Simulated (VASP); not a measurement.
# SrFeO3 (Pm-3m) in VASP: single point with PBEsol

Aim: the single point of SrFeO3 with PBEsol.

Program: VASP 6.6.1. These are calculated values, not measurements. Logs are shortened: lines on timing, memory, paths and dates and some standing lists are left out, and cuts for length are marked.

## (1) The cell of the first run

It takes space group Pm-3m (No. 221, cubic). Conventional cell: a = 3.829 Å, b = 3.829 Å, c = 3.829 Å, α = 90.00°, β = 90.00°, γ = 90.00°. Within 3.6 Å of Sr (site symmetry m-3m) lie 12 O at 2.71 Å and 8 Fe at 3.32 Å. Fe (site symmetry m-3m) has 6 O at 1.91 Å within 2.5 Å. Within 2.5 Å of O (site symmetry 4/mmm) lie 2 Fe at 1.91 Å.

## (2) Single point, PBEsol, collinear spin, ferromagnetic start

File INCAR:

```
PREC = Accurate ; ENCUT = 520
EDIFF = 1E-7 ; ISMEAR = -1
SIGMA = 0.1 ; LREAL = F
LASPH = T ; NELM = 150
ALGO = Normal ; ISIF = 2
LWAVE = F ; LCHARG = T
ISPIN = 2 ; MAGMOM = 0 3.5 0 0 0
LORBIT = 11 ; LMAXMIX = 4
GGA = PS ; LELF = T
LVHAR = T ; NBANDS = 30
```

File KPOINTS:

```
regular mesh
0
Gamma
  6 6 6
```

File POSCAR:

```
SrFeO3
1.0
    3.8288140000      0.0000000000      0.0000000000
    0.0000000000      3.8288140000      0.0000000000
    0.0000000000      0.0000000000      3.8288140000
Sr Fe O
1 1 3
Direct
    0.0000000000      0.0000000000      0.0000000000
    0.5000000000      0.5000000000      0.5000000000
    0.0000000000      0.5000000000      0.5000000000
    0.5000000000      0.0000000000      0.5000000000
    0.5000000000      0.5000000000      0.0000000000
```

Potentials or basis: VASP PAW PBE potentials, release 64 (Sr_sv, Fe, O).

Started as:

```
$ cat potpaw_PBE.64/Sr_sv/POTCAR potpaw_PBE.64/Fe/POTCAR potpaw_PBE.64/O/POTCAR > POTCAR
$ mpirun -np 1 vasp_std > vasp.out
```

OUTCAR:

```text
PREC = Accurate
   ENCUT = 520
   EDIFF = 1E-7
   ISMEAR = -1
   LREAL = F
   LASPH = T
   NELM = 150
   ISIF = 2
   ISPIN = 2
   LORBIT = 11
   GGA = PS

 ion  position               nearest neighbor table
   1  0.000  0.000  0.000-   3 2.71   4 2.71   5 2.71   3 2.71   4 2.71   3 2.71   5 2.71   3 2.71
                             4 2.71   5 2.71   4 2.71   5 2.71   2 3.32   2 3.32   2 3.32   2 3.32
   2  0.500  0.500  0.500-   3 1.91   4 1.91   5 1.91   5 1.91   4 1.91   3 1.91   1 3.32   1 3.32
                             1 3.32   1 3.32   1 3.32   1 3.32   1 3.32   1 3.32
   3  0.000  0.500  0.500-   2 1.91   2 1.91   1 2.71   1 2.71   1 2.71   1 2.71
   4  0.500  0.000  0.500-   2 1.91   2 1.91   1 2.71   1 2.71   1 2.71   1 2.71
   5  0.500  0.500  0.000-   2 1.91   2 1.91   1 2.71   1 2.71   1 2.71   1 2.71

  LATTYP: Found a simple cubic cell.
 ALAT       =     3.8288140000

  Lattice vectors:

 A1 = (   3.8288140000,   0.0000000000,   0.0000000000)
 A2 = (   0.0000000000,   3.8288140000,   0.0000000000)
 A3 = (   0.0000000000,   0.0000000000,   3.8288140000)

Analysis of symmetry for initial positions (statically):
=====================================================================
 Subroutine PRICEL returns:
 Original cell was already a primitive cell.

 Routine SETGRP: Setting up the symmetry group for a
 simple cubic supercell.

 Subroutine GETGRP returns: Found 48 space group operations
 (whereof 48 operations were pure point group operations)
 out of a pool of 48 trial point group operations.

The static configuration has the point symmetry O_h .

Analysis of symmetry for dynamics (positions and initial velocities):
=====================================================================
 Subroutine PRICEL returns:
 Original cell was already a primitive cell.

 Routine SETGRP: Setting up the symmetry group for a
 simple cubic supercell.

 Subroutine GETGRP returns: Found 48 space group operations
 (whereof 48 operations were pure point group operations)
 out of a pool of 48 trial point group operations.

The dynamic configuration has the point symmetry O_h .

Analysis of structural, dynamic, and magnetic symmetry:
=====================================================================
 Subroutine PRICEL returns:
 Original cell was already a primitive cell.

 Routine SETGRP: Setting up the symmetry group for a
 simple cubic supercell.

 Subroutine GETGRP returns: Found 48 space group operations
 (whereof 48 operations were pure point group operations)
 out of a pool of 48 trial point group operations.

The overall configuration has the point symmetry O_h .

 Subroutine INISYM returns: Found 48 space group operations
 (whereof 48 operations are pure point group operations),
 and found     1 'primitive' translations

----------------------------------------------------------------------------------------

                                     Primitive cell

  volume of cell :      56.1297

  direct lattice vectors                    reciprocal lattice vectors
     3.828814000  0.000000000  0.000000000     0.261177482  0.000000000  0.000000000
     0.000000000  3.828814000  0.000000000     0.000000000  0.261177482  0.000000000
     0.000000000  0.000000000  3.828814000     0.000000000  0.000000000  0.261177482

  length of vectors
     3.828814000  3.828814000  3.828814000     0.261177482  0.261177482  0.261177482

  position of ions in fractional coordinates (direct lattice)
     0.000000000  0.000000000  0.000000000
     0.500000000  0.500000000  0.500000000
     0.000000000  0.500000000  0.500000000
     0.500000000  0.000000000  0.500000000
     0.500000000  0.500000000  0.000000000

  ion indices of the primitive-cell ions
   primitive index   ion index
                 1           1
                 2           2
                 3           3
                 4           4
                 5           5

----------------------------------------------------------------------------------------

 KPOINTS: regular mesh

Automatic generation of k-mesh.
 Grid dimensions read from file:
 generate k-points for:    6    6    6

 Generating k-lattice:

  Cartesian coordinates                     Fractional coordinates (reciprocal lattice)
     0.043529580  0.000000000  0.000000000     0.166666667  0.000000000  0.000000000
     0.000000000  0.043529580  0.000000000     0.000000000  0.166666667  0.000000000
     0.000000000  0.000000000  0.043529580     0.000000000  0.000000000  0.166666667

  Length of vectors
     0.043529580  0.043529580  0.043529580

  Shift w.r.t. Gamma in fractional coordinates (k-lattice)
     0.000000000  0.000000000  0.000000000

 Subroutine IBZKPT returns following result:
 ===========================================

 Found     20 irreducible k-points:

 Following reciprocal coordinates:
            Coordinates               Weight
  0.000000  0.000000  0.000000      1.000000
  0.166667  0.000000  0.000000      6.000000
  0.333333  0.000000  0.000000      6.000000
  0.500000  0.000000  0.000000      3.000000
  0.166667  0.166667  0.000000     12.000000
  0.333333  0.166667  0.000000     24.000000
[... 12 lines left out ...]
  0.500000  0.500000  0.333333      6.000000
  0.500000  0.500000  0.500000      1.000000
   k-points           NKPTS =     20   k-points in BZ     NKDIM =     20   number of bands    NBANDS=     30
   number of dos      NEDOS =    301   number of ions     NIONS =      5
   total plane-waves  NPLWV =  21952
   dimension x,y,z NGX =    28 NGY =   28 NGZ =   28
   dimension x,y,z NGXF=    56 NGYF=   56 NGZF=   56
   ions per type =               1   1   3
   NGX,Y,Z   is equivalent  to a cutoff of  12.16, 12.16, 12.16 a.u.
   NGXF,Y,Z  is equivalent  to a cutoff of  24.32, 24.32, 24.32 a.u.
 SYSTEM =  unknown system
   PREC   = accura    normal or accurate (medium, high low for compatibility)
   ISTART =      0    job   : 0-new  1-cont  2-samecut
   ICHARG =      2    charge: 1-file 2-atom 10-const
   ISPIN  =      2    spin polarized calculation?
   LNONCOLLINEAR =      F non collinear calculations
   LSORBIT =      F    spin-orbit coupling
   LASPH  =      T    aspherical Exc in radial PAW
   ENCUT  =  520.0 eV  38.22 Ry    6.18 a.u.   7.12  7.12  7.12*2*pi/ulx,y,z
   NELM   =    150;   NELMIN=  2; NELMDL= -5     # of ELM steps
   EDIFF  = 0.1E-06   stopping-criterion for ELM
   LREAL  =      F    real-space projection
   EDIFFG = 0.1E-05   stopping-criterion for IOM
   NSW    =      0    number of steps for IOM
   IBRION =     -1    ionic relax: 0-MD 1-quasi-New 2-CG
   NFREE  =      0    steps in history (QN), initial steepest desc. (CG)
   ISIF   =      2    stress and relaxation
   ISYM   =      2    0-nonsym 1-usesym 2-fastsym
   POTIM  = 0.5000    time-step for ionic-motion
   TEBEG  =    0.0;   TEEND  =   0.0 temperature during run
   PSTRESS=    0.0 pullay stress
   NELECT =      36.0000    total number of electrons
   NUPDOWN=      -1.0000    fix difference up-down
   EMIN   =  10.00;   EMAX   =-10.00  energy-range for DOS
   EFERMI =   0.00;   METHOD = LEGACY
   ISMEAR =    -1;   SIGMA  =   0.10  broadening in eV -4-tet -1-fermi 0-gaus
   EFERMI_NEDOS =   21; number of points for ismear=-14 and -15
   IALGO  =     38    algorithm
   IMIX   =      4    mixing-type and parameters
     AMIX     =   0.40;   BMIX     =  1.00
     AMIX_MAG =   1.60;   BMIX_MAG =  1.00
  volume/ion in A,a.u.               =      11.23        75.76
  Fermi-wavevector in a.u.,A,eV,Ry     =   1.411816  2.667945 27.119460  1.993224
  Thomas-Fermi vector in A             =   2.533628
   LORBIT       =     11    0 simple, 1 ext, 2 COOP (PROOUT), +10 PAW based schemes
   GGA     = PS    functional components
   LHFCALC =     F    Hartree Fock is set to
   AEXX    =    0.0000 exact exchange contribution
   IVDW    =     0    specifies the selected vdW correction
   LEPSILON=     F    determine dielectric tensor
   LRPA    =     F    only Hartree local field effects (RPA)
 spin polarized calculation
  energy-cutoff  :      520.00
  volume of cell :       56.13
 maximum number of plane-waves:      1532
   NGX = 15   NGY = 15   NGZ = 15

 number of electron      35.9999971 magnetization       3.3125151

 Free energy of the ion-electron system (eV)
  ---------------------------------------------------
  ext. energy  EPLUGINS =         0.00000000
  ---------------------------------------------------
  free energy    TOTEN  =       -36.69545386 eV

  energy without entropy =      -36.63159626  energy(sigma->0) =      -36.66352506

 E-fermi :   3.6674     XC(G=0): -11.7415

 val. band max:        3.6618335329   @ k =   0.1667   0.0000   0.0000
 cond. band min:       3.6697264579   @ k =   0.1667   0.1667   0.0000
 fundamental gap:      0.0078929250
 Fermi energy:         3.6674362215

 spin component 1

 k-point     1 :       0.0000    0.0000    0.0000
  band No.  band energies     occupation
      1     -29.2105      1.00000
      2     -15.1041      1.00000
      3     -13.5791      1.00000
      4     -13.5791      1.00000
      5     -11.2548      1.00000
      6     -11.2548      1.00000
[... 649 lines left out ...]
     29      17.9085      0.00000
     30      17.9085      0.00000
 Fermi energy:         3.6674362215

 spin component 2

 k-point     1 :       0.0000    0.0000    0.0000
  band No.  band energies     occupation
      1     -29.2002      1.00000
      2     -14.8349      1.00000
      3     -13.2626      1.00000
      4     -13.2626      1.00000
      5     -11.2397      1.00000
      6     -11.2397      1.00000
[... 649 lines left out ...]
     29      18.1510      0.00000
     30      18.1510      0.00000

------------------------ aborting loop because EDIFF is reached ----------------------------------------

  FORCE on cell =-STRESS in cart. coord.  units (eV):
  Direction    XX          YY          ZZ          XY          YZ          ZX
  --------------------------------------------------------------------------------------
  -------------------------------------------------------------------------------------
  Total       -1.7418238     -1.7418238     -1.7418238     -0.0000000     -0.0000000     -0.0000000
  in kB      -49.7189563    -49.7189563    -49.7189563     -0.0000000     -0.0000000     -0.0000000
  external PRESSURE =     -49.7189563 kB  Pullay stress =       0.0000000 kB

 VOLUME and BASIS-vectors are now :
 -----------------------------------------------------------------------------
  energy-cutoff  :      520.00
  volume of cell :       56.13
      direct lattice vectors                 reciprocal lattice vectors
     3.828814000  0.000000000  0.000000000     0.261177482  0.000000000  0.000000000
     0.000000000  3.828814000  0.000000000     0.000000000  0.261177482  0.000000000
     0.000000000  0.000000000  3.828814000     0.000000000  0.000000000  0.261177482

 POSITION                                       TOTAL-FORCE (eV/Angst)
 -----------------------------------------------------------------------------------
      0.00000      0.00000      0.00000         0.000000      0.000000      0.000000
      1.91441      1.91441      1.91441         0.000000      0.000000      0.000000
      0.00000      1.91441      1.91441         0.000000      0.000000      0.000000
      1.91441      0.00000      1.91441         0.000000      0.000000      0.000000
      1.91441      1.91441      0.00000         0.000000      0.000000      0.000000
 -----------------------------------------------------------------------------------
    total drift:                                0.000000      0.000000      0.000000

  FREE ENERGIE OF THE ION-ELECTRON SYSTEM (eV)
  ---------------------------------------------------
  free  energy   TOTEN  =       -36.6954538631 eV

  energy  without entropy=      -36.6315962611  energy(sigma->0) =      -36.66352506

 total charge

# of ion       s       p       d       tot
------------------------------------------
    1        1.999   5.767   0.220   7.985
    2        0.430   0.699   6.056   7.185
    3        1.562   3.408   0.000   4.970
    4        1.562   3.408   0.000   4.970
    5        1.562   3.408   0.000   4.970
--------------------------------------------------
tot          7.115  16.689   6.276  30.081

 magnetization (x)

# of ion       s       p       d       tot
------------------------------------------
    1        0.002   0.005   0.006   0.012
    2        0.013   0.009   2.679   2.701
    3        0.010   0.132   0.000   0.141
    4        0.010   0.132   0.000   0.141
    5        0.010   0.132   0.000   0.141
--------------------------------------------------
tot          0.043   0.408   2.685   3.137
```

Run time: 1.8 min. Hardware: 1 thread of Intel Xeon 8259CL, shared host; peak memory 0.21 GiB.

What came out:

* Free energy: -36.6955 eV
* Pressure: -5.0 GPa
* Net moment: 3.31 μB per cell
* Site moments: Sr +0.01; Fe +2.70; O +0.14 μB
* Valence electrons inside the program's atomic spheres: Sr 7.99; Fe 7.18; O 4.97

Caveat: the cell stands under tension; the PAW data sets were made with another functional, which shifts forces and pressure a little; a cell with one magnetic atom can't hold antiferromagnetic order, which such compounds often take; semilocal functionals often make such compounds metallic where correlation or magnetic order opens a gap, which also shifts bond lengths.
